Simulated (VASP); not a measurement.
# RbYBeF6 (P2_1/m) in VASP: further runs

Aim: see how the results for RbYBeF6 move with the level of theory and the settings. Levels: r2SCAN, LDA. Tasks: electric field gradients.

Program: VASP 6.6.1. These are calculated values, not measurements. Logs are shortened: lines on timing, memory, paths and dates and some standing lists are left out, and cuts for length are marked.

## (1) The cell of the first run

The structure is monoclinic, space group P2_1/m (No. 11). Conventional cell: a = 6.565 Å, b = 5.913 Å, c = 7.259 Å, α = 90.00°, β = 113.67°, γ = 90.00°. Within 3.8 Å of Rb (site symmetry m) lie 14 F at 2.87 to 3.66 Å and 3 Be at 3.41 to 3.68 Å. Within 3.0 Å of Y (site symmetry m) lie 8 F at 2.28 to 2.42 Å. Be (site symmetry m) has 4 F at 1.55 to 1.58 Å within 2.1 Å. F (site symmetry 1) has 1 Be at 1.57 Å within 2.1 Å. Within 2.1 Å of F (site symmetry m) lie 1 Be at 1.55 Å. F (site symmetry 1) has 2 Y at 2.28 to 2.30 Å and 6 F at 2.52 to 2.99 Å and 2 Rb at 2.87 to 2.92 Å within 3.0 Å. Within 2.1 Å of F (site symmetry m) lie 1 Be at 1.58 Å.

## (2) Electric field gradients, r2SCAN

Input file POSCAR:

```
RbYBeF6
1.0
    6.5651020000      0.0000000000      0.0000000000
    0.0000000000      5.9129750000      0.0000000000
   -2.9148060000      0.0000000000      6.6483490000
Rb Y Be F
2 2 2 12
Direct
    0.0785020000      0.2500000000      0.2122860000
    0.9214980000      0.7500000000      0.7877140000
    0.3914500000      0.2500000000      0.8196350000
    0.6085500000      0.7500000000      0.1803650000
    0.7673070000      0.2500000000      0.5356040000
    0.2326930000      0.7500000000      0.4643960000
    0.7585610000      0.4640120000      0.4048660000
    0.2414390000      0.5359880000      0.5951340000
    0.2414390000      0.9640120000      0.5951340000
    0.7585610000      0.0359880000      0.4048660000
    0.5694550000      0.2500000000      0.6011160000
    0.4305450000      0.7500000000      0.3988840000
    0.6755920000      0.4990120000      0.9689860000
    0.3244080000      0.5009880000      0.0310140000
    0.3244080000      0.9990120000      0.0310140000
    0.6755920000      0.0009880000      0.9689860000
    0.9937100000      0.2500000000      0.7276610000
    0.0062900000      0.7500000000      0.2723390000
```

Input file INCAR.step1:

```
  PREC = Accurate
  ENCUT = 520
  ISMEAR = -1
  SIGMA = 0.02
  LREAL = Auto
  LASPH = T
  NELM = 100
  NBANDS = 79
  GGA = PE
  ALGO = Normal
  EDIFF = 1E-4
  LWAVE = T
  LCHARG = F
```

Input file INCAR.step2:

```
  PREC = Accurate
  ENCUT = 520
  EDIFF = 1E-8
  ISMEAR = -1
  SIGMA = 0.02
  LREAL = Auto
  LASPH = T
  NELM = 100
  ALGO = Normal
  ISIF = 2
  LWAVE = F
  LCHARG = F
  METAGGA = R2SCAN
  LMIXTAU = T
  LEFG = T
  NBANDS = 79
  ISTART = 1
```

Input file KPOINTS:

```
Automatic mesh
0
Gamma
  4 4 3
```

Potentials or basis: VASP PAW PBE potentials, release 64 (Rb_sv, Y_sv, Be, F).

Command:

```
cat potpaw_PBE.64/Rb_sv/POTCAR potpaw_PBE.64/Y_sv/POTCAR potpaw_PBE.64/Be/POTCAR potpaw_PBE.64/F/POTCAR > POTCAR
cp INCAR.step1 INCAR
mpirun -np 1 vasp_std > vasp.out
cp INCAR.step2 INCAR
mpirun -np 1 vasp_std > vasp.out
```

OUTCAR:

```text
PREC = Accurate
   ENCUT = 520
   EDIFF = 1E-8
   ISMEAR = -1
   LREAL = Auto
   LASPH = T
   NELM = 100
   ISIF = 2
   METAGGA = R2SCAN
   ISTART = 1

 ion  position               nearest neighbor table
   1  0.079  0.250  0.212-  14 2.87  15 2.87  13 2.92  16 2.92  18 3.05  18 3.05   8 3.06   9 3.06
                             7 3.21  10 3.21  11 3.32  17 3.33   6 3.41   6 3.41  12 3.66  12 3.66
   2  0.921  0.750  0.788-  13 2.87  16 2.87  15 2.92  14 2.92  17 3.05  17 3.05   7 3.06  10 3.06
                             9 3.21   8 3.21  12 3.32  18 3.33   5 3.41   5 3.41  11 3.66  11 3.66
   3  0.391  0.250  0.820-   8 2.28   9 2.28  13 2.28  16 2.28  15 2.30  14 2.30  11 2.32  17 2.42
                             4 3.83   4 3.83   1 4.05   1 4.13   2 4.21   2 4.21   1 4.26   2 4.64
   4  0.609  0.750  0.180-   7 2.28  10 2.28  14 2.28  15 2.28  13 2.30  16 2.30  12 2.32  18 2.42
                             3 3.83   3 3.83   2 4.05   2 4.13   1 4.21   1 4.21   2 4.26   1 4.64
   5  0.767  0.250  0.536-  11 1.55  10 1.57   7 1.57  17 1.58   2 3.41   2 3.41   1 3.68
   6  0.233  0.750  0.464-  12 1.55   9 1.57   8 1.57  18 1.58   1 3.41   1 3.41   2 3.68
   7  0.759  0.464  0.405-   5 1.57   4 2.28   2 3.06   1 3.21
   8  0.241  0.536  0.595-   6 1.57   3 2.28   1 3.06   2 3.21
   9  0.241  0.964  0.595-   6 1.57   3 2.28   1 3.06   2 3.21
  10  0.759  0.036  0.405-   5 1.57   4 2.28   2 3.06   1 3.21
  11  0.569  0.250  0.601-   5 1.55   3 2.32   1 3.32   2 3.66   2 3.66
  12  0.431  0.750  0.399-   6 1.55   4 2.32   2 3.32   1 3.66   1 3.66
  13  0.676  0.499  0.969-   3 2.28   4 2.30   2 2.87   1 2.92
  14  0.324  0.501  0.031-   4 2.28   3 2.30   1 2.87   2 2.92
  15  0.324  0.999  0.031-   4 2.28   3 2.30   1 2.87   2 2.92
  16  0.676  0.001  0.969-   3 2.28   4 2.30   2 2.87   1 2.92
  17  0.994  0.250  0.728-   5 1.58   3 2.42   2 3.05   2 3.05   1 3.33
  18  0.006  0.750  0.272-   6 1.58   4 2.42   1 3.05   1 3.05   2 3.33

  LATTYP: Found a simple monoclinic cell.
 ALAT       =     6.5651020000
 B/A-ratio  =     0.9006676515
 C/A-ratio  =     1.1057322541
 COS(beta)  =    -0.4015301849

  Lattice vectors:

 A1 = (   6.5651020000,   0.0000000000,   0.0000000000)
 A2 = (   0.0000000000,   5.9129750000,   0.0000000000)
 A3 = (  -2.9148060000,   0.0000000000,   6.6483490000)

Analysis of symmetry for initial positions (statically):
=====================================================================
 Subroutine PRICEL returns:
 Original cell was already a primitive cell.

 Routine SETGRP: Setting up the symmetry group for a
 simple monoclinic supercell.

 Subroutine GETGRP returns: Found  4 space group operations
 (whereof  2 operations were pure point group operations)
 out of a pool of  4 trial point group operations.

The static configuration has the point symmetry S_2 .
 The point group associated with its full space group is C_2h.

Analysis of symmetry for dynamics (positions and initial velocities):
=====================================================================
 Subroutine PRICEL returns:
 Original cell was already a primitive cell.

 Routine SETGRP: Setting up the symmetry group for a
 simple monoclinic supercell.

 Subroutine GETGRP returns: Found  4 space group operations
 (whereof  2 operations were pure point group operations)
 out of a pool of  4 trial point group operations.

The dynamic configuration has the point symmetry S_2 .
 The point group associated with its full space group is C_2h.

 Subroutine INISYM returns: Found  4 space group operations
 (whereof  2 operations are pure point group operations),
 and found     1 'primitive' translations

----------------------------------------------------------------------------------------

                                     Primitive cell

  volume of cell :     258.0841

  direct lattice vectors                    reciprocal lattice vectors
     6.565102000  0.000000000  0.000000000     0.152320558  0.000000000  0.066781223
     0.000000000  5.912975000  0.000000000     0.000000000  0.169119606  0.000000000
[... 122 lines left out ...]
   TEBEG  =    0.0;   TEEND  =   0.0 temperature during run
   PSTRESS=    0.0 pullay stress
   NELECT =     128.0000    total number of electrons
   NUPDOWN=      -1.0000    fix difference up-down
   EMIN   =  10.00;   EMAX   =-10.00  energy-range for DOS
   EFERMI =   0.00;   METHOD = LEGACY
   ISMEAR =    -1;   SIGMA  =   0.02  broadening in eV -4-tet -1-fermi 0-gaus
   EFERMI_NEDOS =   21; number of points for ismear=-14 and -15
   IALGO  =     38    algorithm
   IMIX   =      4    mixing-type and parameters
     AMIX     =   0.40;   BMIX     =  1.00
     AMIX_MAG =   1.60;   BMIX_MAG =  1.00
  volume/ion in A,a.u.               =      14.34        96.76
  Fermi-wavevector in a.u.,A,eV,Ry     =   1.295859  2.448818 22.847587  1.679250
  Thomas-Fermi vector in A             =   2.427352
   LORBIT       =      0    0 simple, 1 ext, 2 COOP (PROOUT), +10 PAW based schemes
   METAGGA = R2SCAN    functional components
   LHFCALC =     F    Hartree Fock is set to
   AEXX    =    0.0000 exact exchange contribution
   IVDW    =     0    specifies the selected vdW correction
   LEPSILON=     F    determine dielectric tensor
   LRPA    =     F    only Hartree local field effects (RPA)
 non-spin polarized calculation
  energy-cutoff  :      520.00
  volume of cell :      258.08
 maximum number of plane-waves:      6974
 NGX is ok and might be reduce to    50
   NGX = 25   NGY = 21   NGZ = 27

 number of electron     127.9999992 magnetization

 Free energy of the ion-electron system (eV)
  ---------------------------------------------------
  ext. energy  EPLUGINS =         0.00000000
  ---------------------------------------------------
  free energy    TOTEN  =      -184.27246054 eV

  energy without entropy =     -184.27246054  energy(sigma->0) =     -184.27246054

 E-fermi :  -2.2062     XC(G=0):  -9.6656

 val. band max:       -2.8083267085   @ k =   0.5000   0.0000   0.3333
 cond. band min:       5.3969996105   @ k =   0.0000   0.0000   0.0000
 fundamental gap:      8.2053263191
 Fermi energy:        -2.2062424289

 k-point     1 :       0.0000    0.0000    0.0000
  band No.  band energies     occupation
      1     -42.4996      2.00000
      2     -42.4796      2.00000
      3     -25.6149      2.00000
      4     -25.5555      2.00000
      5     -24.6556      2.00000
      6     -24.4920      2.00000
[... 1648 lines left out ...]
     75       8.0637      0.00000
     76       8.0637      0.00000
 [bands above 76 left out]

------------------------ aborting loop because EDIFF is reached ----------------------------------------

  FORCE on cell =-STRESS in cart. coord.  units (eV):
  Direction    XX          YY          ZZ          XY          YZ          ZX
  --------------------------------------------------------------------------------------
  -------------------------------------------------------------------------------------
  Total       -5.8544775     -5.5364486     -5.1862298      0.0000000      0.0000000      0.0512515
  in kB      -36.3443906    -34.3700788    -32.1959327      0.0000000      0.0000000      0.3181674
  external PRESSURE =     -34.3034674 kB  Pullay stress =       0.0000000 kB

 VOLUME and BASIS-vectors are now :
 -----------------------------------------------------------------------------
  energy-cutoff  :      520.00
  volume of cell :      258.08
      direct lattice vectors                 reciprocal lattice vectors
     6.565102000  0.000000000  0.000000000     0.152320558  0.000000000  0.066781223
     0.000000000  5.912975000  0.000000000     0.000000000  0.169119606  0.000000000
    -2.914806000  0.000000000  6.648349000     0.000000000  0.000000000  0.150413283

 POSITION                                       TOTAL-FORCE (eV/Angst)
 -----------------------------------------------------------------------------------
     -0.10340      1.47824      1.41135         0.000876      0.000000      0.008317
      3.75369      4.43473      5.23700        -0.000876      0.000000     -0.008317
      0.18083      1.47824      5.44922        -0.004440      0.000000     -0.014841
      3.46946      4.43473      1.19913         0.004440      0.000000      0.014841
      3.47627      1.47824      3.56088        -0.046359      0.000000      0.006366
      0.17403      4.43473      3.08747         0.046359      0.000000     -0.006366
[... 10 lines left out ...]
      4.40282      1.47824      4.83774         0.066802      0.000000     -0.115129
     -0.75252      4.43473      1.81060        -0.066802      0.000000      0.115129
 -----------------------------------------------------------------------------------
    total drift:                               -0.000000      0.000000      0.000000

  FREE ENERGIE OF THE ION-ELECTRON SYSTEM (eV)
  ---------------------------------------------------
  free  energy   TOTEN  =      -184.2724605381 eV

  energy  without entropy=     -184.2724605381  energy(sigma->0) =     -184.27246054

 Electric field gradients (V/A^2)
---------------------------------------------------------------------
 ion       V_xx      V_yy      V_zz      V_xy      V_xz      V_yz
---------------------------------------------------------------------
   1     -10.390    -3.239    13.630    -0.000     3.903     0.000
   2     -10.390    -3.239    13.630    -0.000     3.903     0.000
   3       8.197   -33.331    25.134     0.000    10.844     0.000
   4       8.197   -33.331    25.134     0.000    10.844     0.000
   5      -0.963     0.899     0.063     0.000     0.263    -0.000
   6      -0.963     0.899     0.063     0.000     0.263    -0.000
[... 10 lines left out ...]
  17      24.442   -40.330    15.888     0.000    49.265    -0.000
  18      24.442   -40.330    15.888     0.000    49.265     0.000
---------------------------------------------------------------------

 Electric field gradients after diagonalization (V/A^2)
 (convention: |V_zz| > |V_xx| > |V_yy|)
----------------------------------------------------------------------
 ion       V_xx      V_yy      V_zz     asymmetry (V_yy - V_xx)/ V_zz
----------------------------------------------------------------------
   1     -11.009    -3.239    14.248       0.545
   2     -11.009    -3.239    14.248       0.545
   3      30.425     2.906   -33.331       0.826
   4      30.425     2.906   -33.331       0.826
   5       0.899     0.127    -1.026       0.753
   6       0.899     0.127    -1.026       0.753
[... 10 lines left out ...]
  17     -40.330   -29.285    69.615       0.159
  18     -40.330   -29.285    69.615       0.159
----------------------------------------------------------------------

           NMR quadrupolar parameters

 Cq : quadrupolar parameter    Cq=e*Q*V_zz/h
 eta: asymmetry parameters     (V_yy - V_xx)/ V_zz
 Q  : nuclear electric quadrupole moment in mb (millibarn)
----------------------------------------------------------------------
 ion       Cq(MHz)       eta       Q (mb)
----------------------------------------------------------------------
   1       0.034       0.545       1.000
   2       0.034       0.545       1.000
   3      -0.081       0.826       1.000
   4      -0.081       0.826       1.000
   5      -0.002       0.753       1.000
   6      -0.002       0.753       1.000
[... 10 lines left out ...]
  17       0.168       0.159       1.000
  18       0.168       0.159       1.000
----------------------------------------------------------------------
```

Wall time 29 min (1 thread of AMD EPYC 9R45 (Zen 5), shared host); peak memory 0.54 GiB.

What came out:

```yaml
Free_energy: -184.2725 eV
Pressure: -3.4 GPa
Largest_force: 0.166 eV/Å
Band_gap_on_the_k_mesh: 8.21 eV, indirect (least direct gap 8.26 eV)
```

Forces on the atoms (eV/Å):
```
Rb   0.001  0.000  0.008
Rb  -0.001  0.000 -0.008
Y   -0.004  0.000 -0.015
Y    0.004  0.000  0.015
Be  -0.046  0.000  0.006
Be   0.046  0.000 -0.006
F   -0.022  0.032 -0.023
F    0.022 -0.032  0.023
F    0.022  0.032  0.023
F   -0.022 -0.032 -0.023
F    0.082  0.000  0.102
F   -0.082  0.000 -0.102
F   -0.152  0.010  0.066
F    0.152 -0.010 -0.066
F    0.152  0.010 -0.066
F   -0.152 -0.010  0.066
F    0.067  0.000 -0.115
F   -0.067  0.000  0.115
```

Levels at points of the mesh, in eV from the valence-band top:
```tsv
k point	band 61	band 62	band 63	band 64	band 65	band 66	band 67	band 68
(0.00, 0.00, 0.00)	-0.17	-0.15	-0.12	-0.05	8.21	8.69	8.84	9.51
(0.50, 0.00, 0.00)	-0.16	-0.12	-0.12	-0.06	8.65	8.67	9.56	9.58
(0.00, 0.50, 0.00)	-0.19	-0.19	-0.10	-0.10	8.74	8.74	9.72	9.72
(0.50, 0.50, 0.00)	-0.19	-0.19	-0.11	-0.11	8.75	8.75	9.76	9.76
```

Electric field gradients, principal values (V/Å²):
```csv
atom,least,middle,greatest (by size)
1 Rb,-3.239,-11.009,14.248
2 Rb,-3.239,-11.009,14.248
3 Y,2.906,30.425,-33.331
4 Y,2.906,30.425,-33.331
5 Be,0.127,0.899,-1.026
6 Be,0.127,0.899,-1.026
7 F,-28.844,-47.627,76.471
8 F,-28.844,-47.627,76.471
9 F,-28.844,-47.627,76.471
10 F,-28.844,-47.627,76.471
11 F,-32.980,-47.190,80.170
12 F,-32.980,-47.190,80.170
13 F,-13.663,-15.602,29.265
14 F,-13.663,-15.602,29.265
15 F,-13.663,-15.602,29.265
16 F,-13.663,-15.602,29.265
17 F,-29.285,-40.330,69.615
18 F,-29.285,-40.330,69.615
```

Caveat: without QUAD_EFG the Cq values of the log hold for a quadrupole moment of 1 mb, not for the nuclei; the PAW data sets were made with another functional, which shifts forces and pressure a little. r2SCAN opens gaps a little over a GGA but as a rule still falls short of measured ones.

(Continued in part 2 of 2.)
